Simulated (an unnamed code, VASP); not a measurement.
# CaSe: VASP beside the unnamed code

Aim: how closely do two programs agree when they are given the same cell, functional and k mesh?

Program: the unnamed code. Level of theory: plane waves, with VASP 6.6.1 beside it; band structure at r2SCAN, band structure at LDA, spin-orbit coupling and dielectric response at LDA. Results are calculated unless marked as measured.

## (1) The starting structure

Symmetry: Fm-3m, No. 225, cubic system. Conventional cell: a = 5.940 Å, b = 5.940 Å, c = 5.940 Å, α = 90.00°, β = 90.00°, γ = 90.00°. Nearest to Se lie 6 Ca at 2.97 Å. Nearest to Ca lie 6 Se at 2.97 Å. Farther neighbours and most contacts between anions are not listed.

## (2) VASP: band structure, r2SCAN

Levels along a path test the potential and the projectors away from the mesh points.

Lines of VASP's logs that name or quote its potential files are left out.

Contents of INCAR:

```
SYSTEM = CaSe
PREC = Accurate
ENCUT = 350
EDIFF = 1E-06
NELM = 100
ISMEAR = 0
SIGMA = 0.03
LREAL = .FALSE.
ALGO = Normal
METAGGA = R2SCAN
LASPH = .TRUE.
NBANDS = 20
LORBIT = 11
LWAVE = .FALSE.
LCHARG = .FALSE.
KPAR = 4
```

Contents of POSCAR:

```
CaSe
1.0
    0.0000000000      2.9702381052      2.9702381052
    2.9702381052      0.0000000000      2.9702381052
    2.9702381052      2.9702381052      0.0000000000
Se Ca
1 1
Direct
    0.5000000000      0.5000000000      0.5000000000
    0.0000000000      0.0000000000      0.0000000000
```

Contents of KPOINTS:

```
Automatic mesh
0
Gamma
6 6 6
0 0 0
```

Contents of KPOINTS_OPT:

```
Line mode
10
Line-mode
Reciprocal
  0.00000000   0.00000000   0.00000000 GAMMA
  0.50000000   0.00000000   0.50000000 X

  0.50000000   0.00000000   0.50000000 X
  0.50000000   0.25000000   0.75000000 W

  0.50000000   0.25000000   0.75000000 W
  0.37500000   0.37500000   0.75000000 K

  0.37500000   0.37500000   0.75000000 K
  0.00000000   0.00000000   0.00000000 GAMMA

  0.00000000   0.00000000   0.00000000 GAMMA
  0.50000000   0.50000000   0.50000000 L

  0.50000000   0.50000000   0.50000000 L
  0.62500000   0.25000000   0.62500000 U

  0.62500000   0.25000000   0.62500000 U
  0.50000000   0.25000000   0.75000000 W

  0.50000000   0.25000000   0.75000000 W
  0.50000000   0.50000000   0.50000000 L

  0.50000000   0.50000000   0.50000000 L
  0.37500000   0.37500000   0.75000000 K

  0.62500000   0.25000000   0.62500000 U
  0.50000000   0.00000000   0.50000000 X
```

The projector-augmented-wave data sets are Se and Ca_sv (PBE family, release 64).

Started as:

```bash
mpirun -np 4 vasp_std
```

Numbers of over 12 decimals in the logs are rounded to 6 here.

Output:

```text
[banner, memory and clock lines left out]
running    4 mpi-ranks, on    1 nodes
 distrk:  each k-point on    1 cores,    4 groups
 distr:  one band on    1 cores,    1 groups

 POSCAR found type information on POSCAR SeCa
 POSCAR found :  2 types and       2 ions
|                                                                             |
|               ----> ADVICE to this user running VASP <----                  |
|                                                                             |
|     You enforced a specific xc type in the INCAR file but a different       |
|     [... a line on the potential file left out ...]
|     I HOPE YOU KNOW WHAT YOU ARE DOING!                                     |
|                                                                             |

 LDA part: xc-table for (None), standard interpolation
 POSCAR, INCAR and KPOINTS ok, starting setup
 FFT: planning ... GRIDC
 FFT: planning ... GRID_SOFT
 FFT: planning ... GRID
 WAVECAR not read
 entering main loop
       N       E                     dE             d eps       ncg     rms          rms(c)
DAV:   1     0.814352679226E+02    0.81435E+02   -0.59091E+03   640   0.568E+02
DAV:   2    -0.246787251236E+02   -0.10611E+03   -0.10013E+03   760   0.183E+02
DAV:   3    -0.288082910933E+02   -0.41296E+01   -0.40805E+01   804   0.351E+01
DAV:   4    -0.289318642715E+02   -0.12357E+00   -0.12325E+00   892   0.519E+00
DAV:   5    -0.289323839411E+02   -0.51967E-03   -0.51966E-03   800   0.330E-01    0.404E+00
DAV:   6    -0.259690658856E+02    0.29633E+01   -0.12526E+00   940   0.739E+00    0.305E+00
DAV:   7    -0.259882864435E+02   -0.19221E-01   -0.30649E-01   712   0.264E+00    0.665E-01
DAV:   8    -0.259762627412E+02    0.12024E-01   -0.23264E-02   708   0.816E-01    0.619E-01
DAV:   9    -0.259781423007E+02   -0.18796E-02   -0.27462E-03   688   0.414E-01    0.201E-01
DAV:  10    -0.259781597887E+02   -0.17488E-04   -0.67800E-05   760   0.571E-02    0.678E-02
DAV:  11    -0.259781863186E+02   -0.26530E-04   -0.53784E-05   960   0.461E-02    0.133E-02
DAV:  12    -0.259781903096E+02   -0.39910E-05   -0.58663E-06   756   0.177E-02    0.995E-03
DAV:  13    -0.259781895648E+02    0.74482E-06   -0.34789E-07   432   0.445E-03
   1 F= -.25978190E+02 E0= -.25978190E+02  d E =-.602301E-49
 Start KPOINTS_OPT (optional k-point list driver)
k-point batch [1-16\100]
       N       E                     dE             ncg
DAV:   1    -0.161612267595E+04   -0.65121E+04      640
DAV:   2    -0.327552330570E+04   -0.16594E+04      772
DAV:   3    -0.333136157926E+04   -0.55838E+02      768
DAV:   4    -0.333309281987E+04   -0.17312E+01      940
DAV:   5    -0.333310077559E+04   -0.79557E-02      740
DAV:   6    -0.333310088254E+04   -0.10694E-03      944
DAV:   7    -0.333310088284E+04   -0.29770E-06      592
[...]
k-point batch [97-100\100]
       N       E                     dE             ncg
DAV:   1     0.517787450399E+04   -0.21838E+04      160
DAV:   2     0.476518604357E+04   -0.41269E+03      196
DAV:   3     0.475122856554E+04   -0.13957E+02      220
DAV:   4     0.475072472080E+04   -0.50384E+00      208
DAV:   5     0.475072331516E+04   -0.14056E-02      212
DAV:   6     0.475072329512E+04   -0.20042E-04      212
DAV:   7     0.475072329508E+04   -0.39617E-07      172
```

From OUTCAR (step 2):

```text
ion  position               nearest neighbor table
   1  0.500  0.500  0.500-   2 2.97   2 2.97   2 2.97   2 2.97   2 2.97   2 2.97
   2  0.000  0.000  0.000-   1 2.97   1 2.97   1 2.97   1 2.97   1 2.97   1 2.97

  LATTYP: Found a face centered cubic cell.
 ALAT       =     5.9404762104

 Subroutine GETGRP returns: Found 48 space group operations
 (whereof 48 operations were pure point group operations)

The static configuration has the point symmetry O_h .

 Found     16 irreducible k-points:

   k-points           NKPTS =     16   k-points in BZ     NKDIM =     16   number of bands    NBANDS=     20

   dimension x,y,z NGX =    28 NGY =   28 NGZ =   28
   dimension x,y,z NGXF=    56 NGYF=   56 NGZF=   56

   ENCUT  =  350.0 eV  25.72 Ry    5.07 a.u.   6.41  6.41  6.41*2*pi/ulx,y,z

   NELECT =      16.0000    total number of electrons

 k-points in reciprocal lattice and weights: Automatic mesh
   0.00000000  0.00000000  0.00000000       0.005
   0.16666667  0.00000000  0.00000000       0.037
   0.33333333  0.00000000  0.00000000       0.037
   0.50000000  0.00000000  0.00000000       0.019
   0.16666667  0.16666667  0.00000000       0.028
   0.33333333  0.16666667  0.00000000       0.111
   0.50000000  0.16666667  0.00000000       0.111
  -0.33333333  0.16666667  0.00000000       0.111
  -0.16666667  0.16666667  0.00000000       0.056
[...]
-0.33333333  0.33333333  0.16666667       0.111
  -0.33333333  0.50000000  0.16666667       0.056

 average (electrostatic) potential at core
       1 -58.5325       2 -50.2601

 E-fermi :   2.4035

 k-point     1 :       0.0000    0.0000    0.0000
  band No.  band energies     occupation
    ...
      4     -19.3495      2.00000
      5     -10.0519      2.00000
      6       2.0961      2.00000
      7       2.0961      2.00000
      8       2.0961      2.00000
      9       6.1626      0.00000
     10       6.3281      0.00000
     11       6.3281      0.00000
     12       6.3281      0.00000
     13       6.9143      0.00000
    ...

 k-point     2 :       0.1667    0.0000    0.0000
  band No.  band energies     occupation
    ...
      4     -19.3513      2.00000
      5      -9.8914      2.00000
      6       0.9729      2.00000
      7       1.7275      2.00000
      8       1.7275      2.00000
      9       6.2985      0.00000
     10       6.6925      0.00000
     11       6.6925      0.00000
     12       7.5424      0.00000
     13       7.6020      0.00000
    ...

 k-point     3 :       0.3333    0.0000    0.0000
  band No.  band energies     occupation
    ...
      4     -19.3547      2.00000
      5      -9.5439      2.00000
      6      -0.5225      2.00000
      7       1.1643      2.00000
      8       1.1643      2.00000
      9       6.6106      0.00000
     10       7.5389      0.00000
     11       7.5389      0.00000
     12       8.8093      0.00000
     13       9.0718      0.00000
    ...

  Total        0.0088440      0.0088440      0.0088440     -0.0000000      0.0000000     -0.0000000
  in kB        0.2703691      0.2703691      0.2703691     -0.0000000      0.0000000     -0.0000000
  external PRESSURE =       0.2703691 kB  Pullay stress =       0.0000000 kB

  energy-cutoff  :      350.00
  volume of cell :       52.41
      direct lattice vectors                 reciprocal lattice vectors
     0.000000000  2.970238105  2.970238105    -0.168336673  0.168336673  0.168336673
     2.970238105  0.000000000  2.970238105     0.168336673 -0.168336673  0.168336673
     2.970238105  2.970238105  0.000000000     0.168336673  0.168336673 -0.168336673

 POSITION                                       TOTAL-FORCE (eV/Angst)
 -----------------------------------------------------------------------------------
      2.97024      2.97024      2.97024        -0.000000      0.000000     -0.000000
      0.00000      0.00000      0.00000         0.000000     -0.000000      0.000000
 -----------------------------------------------------------------------------------
    total drift:                                0.000000      0.000000      0.000000

  FREE ENERGIE OF THE ION-ELECTRON SYSTEM (eV)
  ---------------------------------------------------
  free  energy   TOTEN  =       -25.9781895648 eV

  energy  without entropy=      -25.9781895648  energy(sigma->0) =      -25.97818956

 total charge
# of ion       s       p       d       tot
------------------------------------------
    1        1.425   2.549   0.004   3.978
    2        2.027   5.854   0.215   8.096
--------------------------------------------------
tot          3.451   8.404   0.220  12.075

[... 3 further parts left out ...]
```

The run ends at a pressure of 0.03 GPa.

## (3) the unnamed code: band structure, r2SCAN

The unnamed code runs on its default PAW (the set named soft_2) files.

The same cell, functional, mesh and smearing now go to the unnamed code, which takes its cutoff from its data sets.

Contents of input.yaml:

```yaml
crystal:
  lattice:
    - [0.0, 2.9702381052, 2.9702381052]
    - [2.9702381052, 0.0, 2.9702381052]
    - [2.9702381052, 2.9702381052, 0.0]
  atoms:
    - { symbol: Se, position: [0.5, 0.5, 0.5] }
    - { symbol: Ca, position: [0.0, 0.0, 0.0] }
hamiltonian:
  xc: r2scan
  pseudopotentials: { kind: paw }
kpoints:
  mp_grid: { grid: [6, 6, 6] }
  band_path:
    path:
      - [0.0, 0.0, 0.0]
      - [0.16667, 0.0, 0.16667]
      - [0.33333, 0.0, 0.33333]
      - [0.5, 0.0, 0.5]
      - [0.5, 0.08333, 0.58333]
      - [0.5, 0.19444, 0.69444]
      - [0.5, 0.25, 0.75]
      - [0.45833, 0.29167, 0.75]
      - [0.40278, 0.34722, 0.75]
      - [0.375, 0.375, 0.75]
      - [0.20833, 0.20833, 0.41667]
      - [0.08333, 0.08333, 0.16667]
      - [0.0, 0.0, 0.0]
      - [0.22222, 0.22222, 0.22222]
      - [0.38889, 0.38889, 0.38889]
      - [0.51389, 0.47222, 0.51389]
      - [0.55556, 0.38889, 0.55556]
      - [0.61111, 0.27778, 0.61111]
      - [0.61111, 0.25, 0.63889]
      - [0.56944, 0.25, 0.68056]
      - [0.51389, 0.25, 0.73611]
      - [0.5, 0.27778, 0.72222]
      - [0.5, 0.38889, 0.61111]
      - [0.5, 0.47222, 0.52778]
      - [0.48611, 0.48611, 0.52778]
      - [0.43056, 0.43056, 0.63889]
      - [0.38889, 0.38889, 0.72222]
      - [0.59722, 0.19444, 0.59722]
      - [0.55556, 0.11111, 0.55556]
      - [0.5, 0.0, 0.5]
    npoints: 1
scf:
  occupations: { method: gaussian, width: 0.03 }
  n_extra_bands: 7
output:
  forces: true
  stress: true
  eigenvalues: true
  write_density: true
  write_potential: true
  elf: true
  volumetric_format: npy
```

Started as:

```bash
dft run input.yaml --threads 2 --pin off --max-ram 4608MiB --backend cpu --events-out ev --progress --plain --runs-dir out
```

Output:

```text
scf.n_extra_bands = 7 over 13 filled bands (N_el = 26.0): the run solves 20 bands
Engine: dft, aarch64-unknown-linux-gnu
Pseudopotentials: kind: paw
Pseudopotential: Se, paw, valence charge 16, recommended cutoff 500 eV (meta_gga), Se.paw
Pseudopotential: Ca, paw, valence charge 10, recommended cutoff 500 eV (meta_gga), Ca.paw
Functional definition: r2SCAN
  parameter k0 = 0.174
  parameter k1 = 0.065
  parameter a1 = 4.9479
  exchange = r2scan_x(k0 = k0, k1 = k1, a1 = a1)
  correlation = r2scan_c
Crystal: 2 atoms, lattice volume = 52.409 Å³
Basis set: ecut = 500 eV, 1363 PW (Γ), exchange–correlation on 128×128×128 points (64 copies of the dense FFT grid, shifted against one another)
Bands: 20, of which v1, the nominal top of the filled ones, is band 13 counted from 1 (12 counted from 0)
Symmetry: 48 space group operations
Space group: Fm-3m (ITA 225), of the structure as read, at distance tolerance 3.7e-5 Å
k-points: 16 of 216
Non-local potential: Se, projectors of the file, l = 0: 2, l = 1: 2, l = 2: 3, l = 3: 1
Non-local potential: Ca, projectors of the file, l = 0: 3, l = 1: 2, l = 2: 2
PAW form: soft (Blöchl's): semilocal exchange-correlation on the pseudo side does not see the compensation charge
PAW frozen core: Se, regenerated for the run's functional (the file was generated under x = pbe(κ = 0.804, μ = 0.219515), c = pbe(β = 0.066725))
PAW frozen core: Ca, regenerated for the run's functional (the file was generated under x = pbe(κ = 0.804, μ = 0.219515), c = pbe(β = 0.066725))
PAW one-centre angular grid: Se, 590 points (default); XC on 160 Gauss nodes
PAW one-centre angular grid: Ca, 302 points (default); XC on 160 Gauss nodes
Initial density: superposition of atomic densities (neutral atoms: chi_scale 0, normalization atom), corrected by the library's trained network
Initial wavefunctions: pseudopotential atomic-orbital guess
Functional: x = r2scan, c = r2scan; τ floored in thin density (d = 2e-4 eV/Å³)
SCF iter   1: F=—  HF=-7304.413011 eV  |F-HF|=—  |Δ(HF+E_count)|=         —  Δρ=5.70e-3  dr2=2.60e-2  dr2_τ=8.91e-3  ethr=1.77e-3  ⟨swp⟩=7.2  Hψ=1878  notcnv=0  defer=1
preconditioner: auto → none  [insulator: Δε(μ)=2.650 eV  Ē_g=10.799 eV  σ=0.030 eV  W_gap=1.00  n_scr=14 (ndim 8)  ℏωp=14.5 eV  f_vac=0.001  D(μ)=0.00/eV (n_scr^D=0)  ε∞_Penn≈2.8]
SCF iter   2: F=—  HF=-7304.448309 eV  |F-HF|=—  |Δ(HF+E_count)|=   3.53e-2  Δρ=1.85e-3  dr2=1.03e-3  dr2_τ=4.28e-4  ethr=9.99e-5  ⟨swp⟩=3.9  Hψ=782  notcnv=0  defer=22
SCF iter   3: F=—  HF=-7304.448353 eV  |F-HF|=—  |Δ(HF+E_count)|=   4.39e-5  Δρ=8.76e-4  dr2=1.93e-4  dr2_τ=1.76e-5  ethr=3.97e-6  ⟨swp⟩=2.0  Hψ=509  notcnv=0  defer=22
SCF iter   4: F=—  HF=-7304.448459 eV  |F-HF|=—  |Δ(HF+E_count)|=   1.06e-4  Δρ=2.68e-4  dr2=1.92e-5  dr2_τ=3.94e-6  ethr=7.44e-7  ⟨swp⟩=2.0  Hψ=426  notcnv=0  defer=22
SCF iter   5: F=—  HF=-7304.448464 eV  |F-HF|=—  |Δ(HF+E_count)|=   4.71e-6  Δρ=3.81e-5  dr2=4.06e-7  dr2_τ=3.82e-8  ethr=7.38e-8  ⟨swp⟩=3.0  Hψ=554  notcnv=0  defer=22
SCF iter   6: F=-7304.448464 eV  HF=-7304.448464 eV  |F-HF|=1.13e-8  |Δ(HF+E_count)|=   5.51e-8  Δρ=4.79e-6  dr2=1.15e-8  dr2_τ=1.02e-9  ethr=3.85e-10  ⟨swp⟩=12.3  Hψ=2203  notcnv=0
SCF 1 converged in 6 iterations: F = -7304.448464 eV  dr2 = 1.15e-8
  greatest PAW one-centre occupation: 1.000 electrons in one spin orbital (limit 2), on the Se atom at site 0 (counted from 0), in its partial waves of l = 2
NSCF: frozen V_eff on 30 k-points
SCF converged after 6 iterations
Free energy (F): -7304.448464 eV
Harris-Foulkes:  -7304.448464 eV  (|F-HF|=1.13e-8)
Internal energy: -7304.448464 eV  (E = F + TS)
E sigma→0 (E₀):  -7304.448464 eV
Fermi energy:    7.930653 eV
--- Per-component energies (eV) ---
  E_band       = -535.780949
  E_kinetic    = 398.358953
  E_local      = -3220.612546  (includes V_loc(G=0)·N_el)
  E_nonlocal   = -533.369033
  E_hartree    = 1479.017962
  E_xc         = -236.808369
  E_vxc        = -301.765770  (∫ρ·V_xc dr)
  E_paw        = -2788.179657  (= ΣΔE_a)
  E_vpaw       = 146.791995  (= ΣTr[D̂ρ^β])
  E_aug_tail   = -0.000209  (compensation charges beyond the density's cutoff)
  E_vtau       = 16.782269  (kinetic-family band-sum trace: ∫τ·v_τ [+ j·A + Jᵃ·Aᵃ] dr)
  E_ewald      = -2400.870131
  E_core_change = -1.985436  (= ΣΔE_core)
  E_smearing   = -0.000000  (= −TS)
  E_closure    = 0.000000  (closes the sum)
  Σ components = -7304.448464   (vs F -7304.448464, Δ=0.00e0)
--- Forces (eV/Å), atoms counted from 1 ---
  atom   1  Se     0.00000000    -0.00000000    -0.00000000
  atom   2  Ca    -0.00000000     0.00000000    -0.00000000
  max |Σ_I F_I| component: 1.58e-30 eV/Å
--- Stress (GPa, compression-positive) ---
       -0.146673      -0.000000      -0.000000
        0.000000      -0.146673      -0.000000
       -0.000000      -0.000000      -0.146673
  P = ⅓ Tr σ = -0.1467 GPa (-1.467 kbar)
--- Band table (eV; the first three rows and the last of 16) ---
  k-point 0: bands = [... 9 lower, -5.4755, 6.6690, 6.6690, 6.6690, 10.7367, 10.8936, 10.8936, 10.8936, ... 3 higher]
  k-point 1: bands = [... 9 lower, -5.3155, 5.5455, 6.3014, 6.3014, 10.8670, 11.2574, 11.2574, 12.1157, ... 3 higher]
  k-point 2: bands = [... 9 lower, -4.9692, 4.0496, 5.7394, 5.7394, 11.1802, 12.1002, 12.1002, 13.3761, ... 3 higher]
  k-point 15: bands = [... 9 lower, -4.8222, 4.4006, 5.1137, 5.1896, 10.4828, 12.4529, 12.5662, 13.0691, ... 3 higher]
```

It took 2.8 s on 2 threads of Arm Neoverse V1, shared host; peak memory 0.44 GiB.

The column dr2 measures how far the density is from self-consistency, as an energy; F and HF (Harris–Foulkes) agree once it is small.

## (4) Differences

Known differences besides the PAW data sets themselves: VASP keeps PBE cores, the unnamed code makes them for the functional; the data sets hold 26 valence electrons in the unnamed code (default PAW (the set named soft_2) files) and 16 in VASP; the cutoff is 500 eV in the unnamed code and 350 eV in VASP. Total energies have different zeros and are not compared.

The two programs side by side:

```
                     quantity  unnamed  VASP  difference
               pressure (GPa)   -0.15   0.03       -0.17
gap over the path points (eV)   2.523  2.524       0.000
```

Levels at points of the path, from each program's valence-band top (eV; 3 filled, then empty):

```
k (reciprocal lattice)                           unnamed                              VASP
     0.000 0.000 0.000     0.00 0.00 0.00 4.07 4.22 4.22     0.00 0.00 0.00 4.07 4.23 4.23
     0.167 0.000 0.167  -1.37 -0.35 -0.35 3.67 4.74 4.99  -1.37 -0.35 -0.35 3.68 4.74 5.00
     0.333 0.000 0.333  -2.42 -0.79 -0.79 2.85 5.38 5.56  -2.42 -0.79 -0.79 2.86 5.38 5.56
     0.500 0.000 0.500  -2.52 -0.94 -0.94 2.52 5.59 5.75  -2.51 -0.94 -0.94 2.52 5.59 5.75
     0.500 0.083 0.583  -2.45 -1.14 -1.13 2.90 5.68 6.21  -2.45 -1.14 -1.13 2.90 5.68 6.22
     0.500 0.194 0.694  -2.18 -1.70 -1.56 4.18 5.61 5.82  -2.17 -1.70 -1.56 4.18 5.62 5.82
     0.500 0.250 0.750  -1.96 -1.96 -1.64 4.92 4.92 5.85  -1.96 -1.96 -1.64 4.93 4.93 5.86
     0.458 0.292 0.750  -2.12 -1.93 -1.47 4.38 5.46 5.93  -2.11 -1.92 -1.47 4.38 5.47 5.93
     0.403 0.347 0.750  -2.23 -2.00 -1.15 3.86 6.06 6.22  -2.22 -1.99 -1.15 3.87 6.07 6.22
     0.375 0.375 0.750  -2.24 -2.01 -1.10 3.79 6.27 6.28  -2.24 -2.00 -1.10 3.79 6.28 6.29
```

Among the levels compared (up to four filled and three empty ones at each point), filled levels agree within 5 meV and empty ones within 17 meV.

## (5) Looking for the cause

An all-electron run, which needs no data sets, serves as referee.

```
                              run  difference in gap over the path points (eV)
                         as above                                      -4.0e-4
The unnamed code's all-electron LAPW method                                       0.0012
```

The further unnamed-code run took 8.7 s on 2 threads of Arm Neoverse V1, shared host.

(Part 1 of 2 ends here.)

[Lines on the potential files, build, host, timing and source positions are cut from VASP's logs without a mark.]

[Logs are printed without paths, hosts, clocks, repeated set-up lines and the standing remarks that a program may print on its own settings, such as how far it seeks lower states.]

[Hosts, paths, dates, database ids (printed as entryN), source tags and the programs' standing remarks are cut or masked in the printed files.]
